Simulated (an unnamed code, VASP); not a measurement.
# VSe2 in two plane-wave programs

One calculation is typed for both programs; each brings its own data sets and cutoff. How far apart do they land?

Calculated with the unnamed code; plane waves, with VASP 6.6.1 beside it; single point at PBE, single point at RPBE and single point at r2SCAN.

The database entry behind the starting cell differs from later determinations by our own check (c about 0.5 % long), so it need not match the best structure at ambient conditions.

**1. Starting point**

The cell holds 6 atoms: 4 Se and 2 V. Cell: a = 3.355 Å, b = 3.355 Å, c = 24.201 Å, α = 90.0°, β = 90.0°, γ = 120.0°. It derives from VSe2. The (0 0 1) slab of VSe2, cut from the database cell (so at first; earlier steps may have moved the atoms). Vacuum lies along c.

Structure file:

```xyz
6
Lattice="3.3550 0.0000 0.0000 -1.6775 2.9055 0.0000 0.0000 0.0000 24.2010" Properties=species:S:1:pos:R:3
Se    1.6775    0.9685    7.5000
Se    0.0000    1.9370   10.5670
Se    1.6775    0.9685   13.6340
Se    0.0000    1.9370   16.7010
V     0.0000    0.0000    9.0335
V     0.0000    0.0000   15.1675
```

**2. VASP: single point, PBE**

A single point gives forces, pressure and levels at one fixed geometry, so differences don't come from the geometry; what else differs is listed under the comparison.

Lines of VASP's logs that name or quote its potential files are left out.

File INCAR:

```
SYSTEM = VSe2
PREC = Normal
ENCUT = 350
EDIFF = 1E-06
NELM = 120
ISMEAR = 0
SIGMA = 0.05
LREAL = .FALSE.
ALGO = Normal
GGA = PE
NBANDS = 29
ISPIN = 2
MAGMOM = 0 0 0 0 2 2
LASPH = .TRUE.
LMAXMIX = 4
LORBIT = 11
LWAVE = .FALSE.
LCHARG = .FALSE.
KPAR = 4
IDIPOL = 3
LDIPOL = .TRUE.
DIPOL = 0.5 0.5 0.5
LVHAR = .TRUE.
LVACPOTAV = .TRUE.
```

File POSCAR:

```
VSe2
1.0
    3.3550020656      0.0000000000      0.0000000000
   -1.6775010328      2.9055170186      0.0000000000
    0.0000000000      0.0000000000     24.2010000000
Se V
4 2
Direct
    0.6666666700      0.3333333300      0.3099045500
    0.3333333300      0.6666666700      0.4366348500
    0.6666666700      0.3333333300      0.5633651500
    0.3333333300      0.6666666700      0.6900954500
    0.0000000000      0.0000000000      0.3732697000
    0.0000000000      0.0000000000      0.6267303000
```

File KPOINTS:

```
Automatic mesh
0
Gamma
9 9 1
0 0 0
```

Potentials, in the order of the species: Se and V (PBE family, release 64).

On the command line:

```console
$ mpirun -np 4 vasp_std
```

Numbers of over 12 decimals in the logs are rounded to 6 here.

The program printed:

```text
[banner, memory and clock lines left out]
running    4 mpi-ranks, on    1 nodes
 distrk:  each k-point on    1 cores,    4 groups
 distr:  one band on    1 cores,    1 groups

 POSCAR found type information on POSCAR SeV
 POSCAR found :  2 types and       6 ions
 LDA part: xc-table for (Slater+PW92), standard interpolation
 POSCAR, INCAR and KPOINTS ok, starting setup
 FFT: planning ... GRIDC
 FFT: planning ... GRID_SOFT
 FFT: planning ... GRID
 WAVECAR not read
 entering main loop
       N       E                     dE             d eps       ncg     rms          rms(c)
DAV:   1     0.266023965895E+03    0.26602E+03   -0.92985E+03  1392   0.716E+02
DAV:   2     0.868391567998E+01   -0.25734E+03   -0.23748E+03  1437   0.199E+02
DAV:   3    -0.387071138034E+02   -0.47391E+02   -0.44733E+02  2014   0.951E+01
DAV:   4    -0.411524804055E+02   -0.24454E+01   -0.24167E+01  1893   0.261E+01
DAV:   5    -0.412110791239E+02   -0.58599E-01   -0.58554E-01  1856   0.420E+00    0.238E+01
DAV:   6    -0.457567197411E+02   -0.45456E+01   -0.28591E+01  2074   0.739E+01    0.310E+01
DAV:   7    -0.382933688689E+02    0.74634E+01   -0.60516E+01  1896   0.115E+02    0.136E+01
DAV:   8    -0.360102113909E+02    0.22832E+01   -0.77267E+00  2044   0.170E+01    0.725E+00
DAV:   9    -0.353459671048E+02    0.66424E+00   -0.53572E-01  2182   0.803E+00    0.429E+00
DAV:  10    -0.353042464036E+02    0.41721E-01   -0.12806E-01  2178   0.394E+00    0.284E+00
DAV:  11    -0.355281543869E+02   -0.22391E+00   -0.46400E-01  1914   0.831E+00    0.186E+00
DAV:  12    -0.356049823759E+02   -0.76828E-01   -0.39288E-02  2144   0.169E+00    0.136E+00
DAV:  13    -0.356813678318E+02   -0.76385E-01   -0.16007E-02  1813   0.682E-01    0.108E+00
DAV:  14    -0.358163796172E+02   -0.13501E+00   -0.60785E-02  1903   0.188E+00    0.557E-01
[...]
DAV:  23    -0.359448582246E+02   -0.88862E-04   -0.12052E-05  1575   0.146E-02    0.413E-03
DAV:  24    -0.359449119252E+02   -0.53701E-04   -0.64120E-06  1416   0.690E-03    0.401E-03
DAV:  25    -0.359449625377E+02   -0.50612E-04   -0.38304E-06  1378   0.140E-02    0.225E-03
DAV:  26    -0.359449780603E+02   -0.15523E-04   -0.11570E-06  1361   0.901E-03    0.122E-03
DAV:  27    -0.359449885253E+02   -0.10465E-04   -0.57696E-07  1170   0.548E-03    0.137E-03
DAV:  28    -0.359449939603E+02   -0.54350E-05   -0.38116E-07  1137   0.392E-03    0.511E-04
DAV:  29    -0.359449964774E+02   -0.25172E-05   -0.96638E-08  1030   0.254E-03    0.446E-04
DAV:  30    -0.359449971807E+02   -0.70327E-06   -0.39363E-08   934   0.155E-03
|                                                                             |
|           W    W    AA    RRRRR   N    N  II  N    N   GGGG   !!!           |
|           W    W   A  A   R    R  NN   N  II  NN   N  G    G  !!!           |
|           W    W  A    A  R    R  N N  N  II  N N  N  G       !!!           |
|           W WW W  AAAAAA  RRRRR   N  N N  II  N  N N  G  GGG   !            |
|           WW  WW  A    A  R   R   N   NN  II  N   NN  G    G                |
|           W    W  A    A  R    R  N    N  II  N    N   GGGG   !!!           |
|                                                                             |
|     Did not find any points to average over, which means that no vacuum     |
|     field-free region was found. Please increase the size of  your cell     |
|     in the dimension of the dipole correction to obtain accurate            |
|     workfunction values.                                                    |
|                                                                             |

   1 F= -.35944997E+02 E0= -.35943726E+02  d E =-.254141E-02  mag=     1.4855
```

OUTCAR, selected parts (step 2):

```text
ion  position               nearest neighbor table
   1  0.667  0.333  0.310-   5 2.47   5 2.47   5 2.47
   2  0.333  0.667  0.437-   5 2.47   5 2.47   5 2.47
   3  0.667  0.333  0.563-   6 2.47   6 2.47   6 2.47
   4  0.333  0.667  0.690-   6 2.47   6 2.47   6 2.47
   5  0.000  0.000  0.373-   2 2.47   1 2.47   2 2.47   1 2.47   2 2.47   1 2.47
   6  0.000  0.000  0.627-   3 2.47   4 2.47   3 2.47   4 2.47   3 2.47   4 2.47

  LATTYP: Found a hexagonal cell.
 ALAT       =     3.3550020656
 C/A-ratio  =     7.2134083756

 Subroutine GETGRP returns: Found 12 space group operations
 (whereof 12 operations were pure point group operations)

The static configuration has the point symmetry D_3d.

 Found     12 irreducible k-points:

   k-points           NKPTS =     12   k-points in BZ     NKDIM =     12   number of bands    NBANDS=     29

   dimension x,y,z NGX =    16 NGY =   16 NGZ =  112
   dimension x,y,z NGXF=    32 NGYF=   32 NGZF=  224

   ENCUT  =  350.0 eV  25.72 Ry    5.07 a.u.   5.12  5.12 36.92*2*pi/ulx,y,z

   NELECT =      34.0000    total number of electrons

 k-points in reciprocal lattice and weights: Automatic mesh
   0.00000000  0.00000000  0.00000000       0.012
   0.11111111 -0.00000000  0.00000000       0.074
   0.22222222  0.00000000  0.00000000       0.074
   0.33333333 -0.00000000  0.00000000       0.074
   0.44444444  0.00000000  0.00000000       0.074
   0.11111111  0.11111111  0.00000000       0.074
   0.22222222  0.11111111  0.00000000       0.148
   0.33333333  0.11111111  0.00000000       0.148
   0.44444444  0.11111111  0.00000000       0.074
   0.22222222  0.22222222  0.00000000       0.074
   0.33333333  0.22222222  0.00000000       0.148
   0.33333333  0.33333333  0.00000000       0.025

 dipolmoment           0.000000      0.000000     -0.000000 electrons x Angstroem

 average (electrostatic) potential at core
       1 -58.5003       2 -58.5642       3 -58.5642       4 -58.5003       5 -46.6510
       6 -46.6510

 E-fermi :  -0.1200

 spin component 1
 k-point     1 :       0.0000    0.0000    0.0000
  band No.  band energies     occupation
    ...
     13      -0.6914      1.00000
     14      -0.6914      1.00000
     15      -0.6882      1.00000
     16      -0.6882      1.00000
     17      -0.4763      1.00000
     18       0.0017      0.00029
     19       0.6151      0.00000
     20       0.6151      0.00000
     21       0.6992      0.00000
     22       0.6992      0.00000
    ...

 k-point     2 :       0.1111   -0.0000    0.0000
  band No.  band energies     occupation
    ...
     14      -1.0714      1.00000
     15      -0.9756      1.00000
     16      -0.9523      1.00000
     17      -0.5709      1.00000
     18      -0.3581      1.00000
     19       0.4542      0.00000
     20       0.7381      0.00000
     21       0.7443      0.00000
     22       0.8272      0.00000
     23       2.3792      0.00000
    ...

 k-point     3 :       0.2222    0.0000    0.0000
  band No.  band energies     occupation
    ...
     14      -1.3649      1.00000
     15      -1.3143      1.00000
     16      -1.1782      1.00000
     17      -0.7882      1.00000
     18      -0.6426      1.00000
     19       0.4012      0.00000
     20       0.7096      0.00000
     21       0.7133      0.00000
     22       0.8087      0.00000
     23       1.7124      0.00000
    ...

 k-point     4 :       0.3333   -0.0000    0.0000
  band No.  band energies     occupation
    ...
     14      -1.7644      1.00000
     15      -1.4295      1.00000
     16      -1.3409      1.00000
     17      -1.0646      1.00000
     18      -0.8999      1.00000
     19       0.4300      0.00000
     20       0.4858      0.00000
     21       0.4991      0.00000
     22       0.7145      0.00000
     23       2.0610      0.00000
    ...

 k-point     5 :       0.4444    0.0000    0.0000
  band No.  band energies     occupation
    ...
     14      -2.1019      1.00000
     15      -1.3183      1.00000
     16      -1.1880      1.00000
     17      -1.1773      1.00000
     18      -1.0201      1.00000
     19       0.1936      0.00000
     20       0.2058      0.00000
     21       0.6012      0.00000
     22       0.6721      0.00000
     23       2.5739      0.00000
    ...

 k-point     6 :       0.1111    0.1111    0.0000
  band No.  band energies     occupation
    ...
     14      -1.7059      1.00000
     15      -1.4167      1.00000
     16      -0.9725      1.00000
     17      -0.5783      1.00000
     18      -0.4408      1.00000
     19       0.4558      0.00000
     20       0.6088      0.00000
     21       0.6521      0.00000
     22       0.8429      0.00000
     23       2.0631      0.00000
    ...

  Total        1.0427153      1.0427153      3.0181941     -0.0000000     -0.0000000      0.0000000
  in kB        7.0815255      7.0815255     20.4978458     -0.0000000     -0.0000000      0.0000000
  external PRESSURE =      11.5536323 kB  Pullay stress =       0.0000000 kB

  energy-cutoff  :      350.00
  volume of cell :      235.91
      direct lattice vectors                 reciprocal lattice vectors
     3.355002066  0.000000000  0.000000000     0.298062410  0.172086412  0.000000000
    -1.677501033  2.905517019  0.000000000     0.000000000  0.344172825  0.000000000
     0.000000000  0.000000000 24.201000000     0.000000000  0.000000000  0.041320607

 POSITION                                       TOTAL-FORCE (eV/Angst)
 -----------------------------------------------------------------------------------
      1.67750      0.96851      7.50000        -0.000000      0.000000     -0.484398
     -0.00000      1.93701     10.56700         0.000000      0.000000      0.311220
      1.67750      0.96851     13.63400        -0.000000      0.000000     -0.311220
     -0.00000      1.93701     16.70100         0.000000     -0.000000      0.484398
      0.00000      0.00000      9.03350         0.000000      0.000000      0.075262
      0.00000      0.00000     15.16750         0.000000     -0.000000     -0.075262
 -----------------------------------------------------------------------------------
    total drift:                                0.000000      0.000000     -0.000000

  FREE ENERGIE OF THE ION-ELECTRON SYSTEM (eV)
  ---------------------------------------------------
  free  energy   TOTEN  =       -35.9449971807 eV

  energy  without entropy=      -35.9424557691  energy(sigma->0) =      -35.94372647

 vacuum level on the upper side and lower side of the slab         4.912         4.912

 total charge
# of ion       s       p       d       tot
------------------------------------------
    1        1.480   2.327   0.048   3.856
    2        1.482   2.324   0.050   3.856
    3        1.482   2.324   0.050   3.856
    4        1.480   2.327   0.048   3.856
    5        0.439   0.688   3.506   4.633
    6        0.439   0.688   3.506   4.633
--------------------------------------------------
tot          6.803  10.677   7.209  24.689

 magnetization (x)
# of ion       s       p       d       tot
------------------------------------------
    1       -0.001  -0.052   0.004  -0.050
    2       -0.001  -0.052   0.005  -0.048
    3       -0.001  -0.052   0.005  -0.048
    4       -0.001  -0.052   0.004  -0.050
    5        0.013   0.008   0.797   0.817
    6        0.013   0.008   0.797   0.817
--------------------------------------------------
tot          0.021  -0.194   1.611   1.439

[... 6 further parts left out ...]
```

The magnetic state follows from one typed start and may not be the lowest. The data set V keeps the semicore shell frozen, which is cheaper and a little less accurate.

(Continued in part 2 of 3.)

[Lines on the potential files, build, host, timing and source positions are cut from VASP's logs without a mark.]

[Logs are printed without paths, hosts, clocks, repeated set-up lines and the standing remarks that a program may print on its own settings, such as how far it seeks lower states.]

[Hosts, paths, dates, database ids (printed as entryN), source tags and the programs' standing remarks are cut or masked in the printed files.]
